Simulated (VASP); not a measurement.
# LiMg (P4/mmm) in VASP: further runs

LiMg is run at these levels: r2SCAN; tasks: single point.

All numbers are computed with VASP 6.6.1; they aren't measurements. Logs are shortened: lines on timing, memory, paths and dates and some standing lists are left out, and cuts for length are marked.

## 1. The cell of the first run

The structure is tetragonal, space group P4/mmm (No. 123). The conventional cell has a = 3.226 Å, b = 3.226 Å, c = 3.553 Å, α = 90.00°, β = 90.00°, γ = 90.00°. Within 3.8 Å of Li (site symmetry 4/mmm) lie 8 Mg at 2.89 Å and 6 Li at 3.23 to 3.55 Å. Mg (site symmetry 4/mmm) has 8 Li at 2.89 Å and 6 Mg at 3.23 to 3.55 Å within 3.8 Å.

## 2. Single point, r2SCAN (biaxial strain in the a-b plane: -6.0 %)

The input, POSCAR:

```
LiMg
1.0
    3.2260478180      0.0000000000      0.0000000000
    0.0000000000      3.2260478180      0.0000000000
    0.0000000000      0.0000000000      3.5531434697
Li Mg
1 1
Direct
    0.0000000000      0.0000000000      0.0000000000
    0.5000000000      0.5000000000      0.5000000000
```

The input, INCAR.step1:

```
SYSTEM = LiMg
ALGO     = Normal         ! electronic algorithm
EDIFF    = 1E-4           ! SCF threshold, eV
ENCUT    = 520            ! plane-wave cutoff, eV
GGA      = PE             ! functional
ISMEAR   = 0              ! smearing method
LASPH    = .TRUE.         ! aspherical terms in the spheres
LCHARG   = .FALSE.        ! write CHGCAR
LREAL    = .FALSE.        ! projectors in reciprocal space
LWAVE    = .TRUE.         ! write WAVECAR
NBANDS   = 10             ! bands
NELM     = 60             ! most SCF steps
PREC     = Accurate       ! precision mode
SIGMA    = 0.1            ! smearing width, eV
```

The input, INCAR.step2:

```
SYSTEM = LiMg
ALGO     = Normal         ! electronic algorithm
EDIFF    = 1E-6           ! SCF threshold, eV
ENCUT    = 520            ! plane-wave cutoff, eV
ISIF     = 2              ! what is computed and relaxed
ISMEAR   = 0              ! smearing method
ISTART   = 1            
LASPH    = .TRUE.         ! aspherical terms in the spheres
LCHARG   = .TRUE.         ! write CHGCAR
LELF     = .TRUE.         ! ELF
LMIXTAU  = .TRUE.       
LREAL    = .FALSE.        ! projectors in reciprocal space
LVHAR    = .TRUE.       
LWAVE    = .FALSE.        ! write WAVECAR
METAGGA  = R2SCAN         ! meta-GGA
NBANDS   = 10             ! bands
NELM     = 60             ! most SCF steps
PREC     = Accurate       ! precision mode
SIGMA    = 0.1            ! smearing width, eV
```

The input, KPOINTS:

```
k-points
0
G
  12 12 12
  0 0 0
```

Potentials or basis: VASP PAW PBE potentials, release 64 (Li_sv, Mg).

Launch:

```console
> cat potpaw_PBE.64/Li_sv/POTCAR potpaw_PBE.64/Mg/POTCAR > POTCAR
> cp INCAR.step1 INCAR
> mpirun -np 1 vasp_std > vasp.out
> cp INCAR.step2 INCAR
> mpirun -np 1 vasp_std > vasp.out
```

OUTCAR:

```text
SYSTEM = LiMg
   EDIFF = 1E-6
   ENCUT = 520
   ISIF = 2
   ISMEAR = 0
   ISTART = 1
   LASPH = .TRUE.
   LREAL = .FALSE.
   METAGGA = R2SCAN
   NELM = 60
   PREC = Accurate

 ion  position               nearest neighbor table
   1  0.000  0.000  0.000-   2 2.89   2 2.89   2 2.89   2 2.89   2 2.89   2 2.89   2 2.89   2 2.89

   2  0.500  0.500  0.500-   1 2.89   1 2.89   1 2.89   1 2.89   1 2.89   1 2.89   1 2.89   1 2.89

  LATTYP: Found a simple tetragonal cell.
 ALAT       =     3.2260478180
 C/A-ratio  =     1.1013920655

  Lattice vectors:

 A1 = (   3.2260478180,   0.0000000000,   0.0000000000)
 A2 = (   0.0000000000,   3.2260478180,   0.0000000000)
 A3 = (   0.0000000000,   0.0000000000,   3.5531434697)

Analysis of symmetry for initial positions (statically):
=====================================================================
 Subroutine PRICEL returns:
 Original cell was already a primitive cell.

 Routine SETGRP: Setting up the symmetry group for a
 simple tetragonal supercell.

 Subroutine GETGRP returns: Found 16 space group operations
 (whereof 16 operations were pure point group operations)
 out of a pool of 16 trial point group operations.

The static configuration has the point symmetry D_4h.

Analysis of symmetry for dynamics (positions and initial velocities):
=====================================================================
 Subroutine PRICEL returns:
 Original cell was already a primitive cell.

 Routine SETGRP: Setting up the symmetry group for a
 simple tetragonal supercell.

 Subroutine GETGRP returns: Found 16 space group operations
 (whereof 16 operations were pure point group operations)
 out of a pool of 16 trial point group operations.

The dynamic configuration has the point symmetry D_4h.

 Subroutine INISYM returns: Found 16 space group operations
 (whereof 16 operations are pure point group operations),
 and found     1 'primitive' translations

----------------------------------------------------------------------------------------

                                     Primitive cell

  volume of cell :      36.9789

  direct lattice vectors                    reciprocal lattice vectors
     3.226047818  0.000000000  0.000000000     0.309976806  0.000000000  0.000000000
     0.000000000  3.226047818  0.000000000     0.000000000  0.309976806  0.000000000
     0.000000000  0.000000000  3.553143470     0.000000000  0.000000000  0.281440929

  length of vectors
     3.226047818  3.226047818  3.553143470     0.309976806  0.309976806  0.281440929

  position of ions in fractional coordinates (direct lattice)
     0.000000000  0.000000000  0.000000000
     0.500000000  0.500000000  0.500000000

  ion indices of the primitive-cell ions
   primitive index   ion index
                 1           1
                 2           2

----------------------------------------------------------------------------------------

 KPOINTS: k-points

Automatic generation of k-mesh.
 Grid dimensions read from file:
 generate k-points for:   12   12   12

 Generating k-lattice:

  Cartesian coordinates                     Fractional coordinates (reciprocal lattice)
     0.025831401  0.000000000  0.000000000     0.083333333  0.000000000  0.000000000
     0.000000000  0.025831401  0.000000000     0.000000000  0.083333333  0.000000000
     0.000000000  0.000000000  0.023453411     0.000000000  0.000000000  0.083333333

  Length of vectors
     0.025831401  0.025831401  0.023453411

  Shift w.r.t. Gamma in fractional coordinates (k-lattice)
     0.000000000  0.000000000  0.000000000

 Subroutine IBZKPT returns following result:
 ===========================================

 Found    196 irreducible k-points:

 Following reciprocal coordinates:
            Coordinates               Weight
  0.000000  0.000000  0.000000      1.000000
  0.083333  0.000000  0.000000      4.000000
  0.166667  0.000000  0.000000      4.000000
  0.250000  0.000000  0.000000      4.000000
  0.333333  0.000000  0.000000      4.000000
  0.416667  0.000000  0.000000      4.000000
[... 16 lines left out ...]
  0.333333  0.333333  0.000000      4.000000
  0.416667  0.333333  0.000000      8.000000
 [... further k-points ...]
   k-points           NKPTS =    196   k-points in BZ     NKDIM =    196   number of bands    NBANDS=     10
   number of dos      NEDOS =    301   number of ions     NIONS =      2
   total plane-waves  NPLWV =  16128
   dimension x,y,z NGX =    24 NGY =   24 NGZ =   28
   dimension x,y,z NGXF=    48 NGYF=   48 NGZF=   56
   ions per type =               1   1
   NGX,Y,Z   is equivalent  to a cutoff of  12.37, 12.37, 13.10 a.u.
   NGXF,Y,Z  is equivalent  to a cutoff of  24.74, 24.74, 26.20 a.u.
 SYSTEM =  LiMg
   PREC   = accura    normal or accurate (medium, high low for compatibility)
   ISTART =      1    job   : 0-new  1-cont  2-samecut
   ICHARG =      0    charge: 1-file 2-atom 10-const
   ISPIN  =      1    spin polarized calculation?
   LNONCOLLINEAR =      F non collinear calculations
   LSORBIT =      F    spin-orbit coupling
   LASPH  =      T    aspherical Exc in radial PAW
   ENCUT  =  520.0 eV  38.22 Ry    6.18 a.u.   6.00  6.00  6.61*2*pi/ulx,y,z
   NELM   =     60;   NELMIN=  2; NELMDL=  0     # of ELM steps
   EDIFF  = 0.1E-05   stopping-criterion for ELM
   LREAL  =      F    real-space projection
   EDIFFG = 0.1E-04   stopping-criterion for IOM
   NSW    =      0    number of steps for IOM
   IBRION =     -1    ionic relax: 0-MD 1-quasi-New 2-CG
   NFREE  =      0    steps in history (QN), initial steepest desc. (CG)
   ISIF   =      2    stress and relaxation
   ISYM   =      2    0-nonsym 1-usesym 2-fastsym
   POTIM  = 0.5000    time-step for ionic-motion
   TEBEG  =    0.0;   TEEND  =   0.0 temperature during run
   PSTRESS=    0.0 pullay stress
   NELECT =       5.0000    total number of electrons
   NUPDOWN=      -1.0000    fix difference up-down
   EMIN   =  10.00;   EMAX   =-10.00  energy-range for DOS
   EFERMI =   0.00;   METHOD = LEGACY
   ISMEAR =     0;   SIGMA  =   0.10  broadening in eV -4-tet -1-fermi 0-gaus
   EFERMI_NEDOS =   21; number of points for ismear=-14 and -15
   IALGO  =     38    algorithm
   IMIX   =      4    mixing-type and parameters
     AMIX     =   0.40;   BMIX     =  1.00
     AMIX_MAG =   1.60;   BMIX_MAG =  1.00
  volume/ion in A,a.u.               =      18.49       124.77
  Fermi-wavevector in a.u.,A,eV,Ry     =   0.840259  1.587860  9.606201  0.706036
  Thomas-Fermi vector in A             =   1.954612
   LORBIT       =      0    0 simple, 1 ext, 2 COOP (PROOUT), +10 PAW based schemes
   METAGGA = R2SCAN    functional components
   LHFCALC =     F    Hartree Fock is set to
   AEXX    =    0.0000 exact exchange contribution
   IVDW    =     0    specifies the selected vdW correction
   LEPSILON=     F    determine dielectric tensor
   LRPA    =     F    only Hartree local field effects (RPA)
 non-spin polarized calculation
 Gauss-broadening in eV      SIGMA  =   0.10
  energy-cutoff  :      520.00
  volume of cell :       36.98
 maximum number of plane-waves:      1024
 NGX is ok and might be reduce to    24
   NGX = 11   NGY = 11   NGZ = 13

 number of electron       5.0000001 magnetization

 Free energy of the ion-electron system (eV)
  ---------------------------------------------------
  ext. energy  EPLUGINS =         0.00000000
  ---------------------------------------------------
  free energy    TOTEN  =        -6.61418283 eV

  energy without entropy =       -6.61028674  energy(sigma->0) =       -6.61223479

 E-fermi :   2.1560     XC(G=0):  -8.8302

 val. band max:        2.1467980395   @ k =   0.5000   0.3333   0.3333
 cond. band min:       2.1690487511   @ k =   0.5000   0.5000   0.1667
 fundamental gap:      0.0222507116
 Fermi energy:         2.1560307950

 k-point     1 :       0.0000    0.0000    0.0000
  band No.  band energies     occupation
      1     -45.3467      2.00000
      2      -4.0230      2.00000
      3       6.3471      0.00000
      4       7.8176      0.00000
      5       8.9379      0.00000
      6       8.9379      0.00000
      7       9.2219      0.00000
      8      16.4104      0.00000
      9      19.8753      0.00000
     10      19.8753      0.00000

 k-point     2 :       0.0833    0.0000    0.0000
  band No.  band energies     occupation
      1     -45.3465      2.00000
      2      -3.9289      2.00000
      3       6.4436      0.00000
      4       6.9391      0.00000
      5       8.2532      0.00000
      6       9.0322      0.00000
      7      10.8700      0.00000
      8      16.5612      0.00000
      9      18.1962      0.00000
     10      19.7321      0.00000

 k-point     3 :       0.1667    0.0000    0.0000
  band No.  band energies     occupation
      1     -45.3457      2.00000
      2      -3.6474      2.00000
      3       5.2176      0.00000
      4       6.7327      0.00000
      5       8.4973      0.00000
      6       9.3144      0.00000
      7      12.5088      0.00000
      8      16.2350      0.00000
      9      16.8771      0.00000
     10      18.5170      0.00000

 k-point     4 :       0.2500    0.0000    0.0000
  band No.  band energies     occupation
      1     -45.3447      2.00000
      2      -3.1828      2.00000
      3       3.5674      0.00000
      4       7.2122      0.00000
      5       8.9834      0.00000
      6       9.7808      0.00000
      7      13.7293      0.00000
      8      14.4076      0.00000
      9      16.2130      0.00000
     10      16.9059      0.00000
[... 222 lines left out ...]
 k-point    22 :       0.5000    0.2500    0.0000
  band No.  band energies     occupation
      1     -45.3408      2.00000
      2      -0.2719      2.00000
      3       0.6837      2.00000
      4       7.2733      0.00000
      5       7.4838      0.00000
      6      10.2340      0.00000
      7      11.3777      0.00000
      8      12.7625      0.00000
      9      14.3724      0.00000
     10      17.8305      0.00000

 k-point    23 :       0.3333    0.3333    0.0000
  band No.  band energies     occupation
      1     -45.3409      2.00000
      2      -1.0437      2.00000
      3       2.6412      0.00000
      4       4.7694      0.00000
      5       8.4841      0.00000
      6       9.4377      0.00000
      7      12.5046      0.00000
      8      14.2686      0.00000
      9      14.3575      0.00000
     10      14.9300      0.00000

 k-point    24 :       0.4167    0.3333    0.0000
  band No.  band energies     occupation
      1     -45.3402      2.00000
      2      -0.2453      2.00000
      3       1.8853      1.99987
      4       5.0187      0.00000
      5       7.1232      0.00000
      6      10.2810      0.00000
      7      12.8823      0.00000
      8      13.0287      0.00000
      9      14.5593      0.00000
     10      15.1773      0.00000

 [... further k-points ...]

------------------------ aborting loop because EDIFF is reached ----------------------------------------

  FORCE on cell =-STRESS in cart. coord.  units (eV):
  Direction    XX          YY          ZZ          XY          YZ          ZX
  --------------------------------------------------------------------------------------
  -------------------------------------------------------------------------------------
  Total        0.7119696      0.7119696      0.4134100      0.0000000      0.0000000      0.0000000
  in kB       30.8473386     30.8473386     17.9117189      0.0000000      0.0000000      0.0000000
  external PRESSURE =      26.5354654 kB  Pullay stress =       0.0000000 kB

 VOLUME and BASIS-vectors are now :
 -----------------------------------------------------------------------------
  energy-cutoff  :      520.00
  volume of cell :       36.98
      direct lattice vectors                 reciprocal lattice vectors
     3.226047818  0.000000000  0.000000000     0.309976806  0.000000000  0.000000000
     0.000000000  3.226047818  0.000000000     0.000000000  0.309976806  0.000000000
     0.000000000  0.000000000  3.553143470     0.000000000  0.000000000  0.281440929

 POSITION                                       TOTAL-FORCE (eV/Angst)
 -----------------------------------------------------------------------------------
      0.00000      0.00000      0.00000         0.000000      0.000000      0.000000
      1.61302      1.61302      1.77657         0.000000      0.000000      0.000000
 -----------------------------------------------------------------------------------
    total drift:                                0.000000     -0.000000      0.000000

  FREE ENERGIE OF THE ION-ELECTRON SYSTEM (eV)
  ---------------------------------------------------
  free  energy   TOTEN  =        -6.6141828291 eV

  energy  without entropy=       -6.6102867441  energy(sigma->0) =       -6.61223479
```

It took 1.9 min on 1 thread of Intel Xeon Platinum 8488C (Sapphire Rapids), shared host; peak memory 0.21 GiB.

Results:

```
Free energy            : -6.6142 eV
Band gap on the k mesh : zero (an odd number of electrons rules out a gap without spin polarisation)
```

Levels at points of the mesh, in eV from the Fermi level:
| k point | band 1 | band 2 | band 3 | band 4 | band 5 | band 6 | band 7 | band 8 |
| --- | --- | --- | --- | --- | --- | --- | --- | --- |
| (0.00, 0.00, 0.00) | -47.50 | -6.18 | 4.19 | 5.66 | 6.78 | 6.78 | 7.07 | 14.25 |
| (0.50, 0.00, 0.00) | -47.50 | -3.36 | -2.12 | 7.13 | 8.41 | 8.77 | 9.54 | 10.69 |
| (0.50, 0.50, 0.00) | -47.50 | -0.32 | -0.32 | 1.34 | 2.68 | 10.53 | 11.36 | 11.36 |
| (0.00, 0.00, 0.50) | -47.50 | -4.11 | -2.50 | 9.07 | 9.07 | 9.27 | 10.35 | 10.35 |
| (0.50, 0.00, 0.50) | -47.50 | -0.95 | -0.77 | 0.40 | 2.35 | 12.21 | 13.15 | 13.56 |
| (0.50, 0.50, 0.50) | -47.49 | 2.53 | 2.53 | 2.54 | 2.83 | 2.83 | 3.31 | 6.12 |

Caveat: the cell differs from its parent crystal (biaxial strain in the a-b plane: -6.0 %); the cutoff is under 1.25 times the usual one of these potentials, so pressure, stress and relaxed cells hold a basis-set (Pulay) error; the PAW data sets were made with another functional, which shifts forces and pressure a little.

(Part 1 of 2 ends here.)
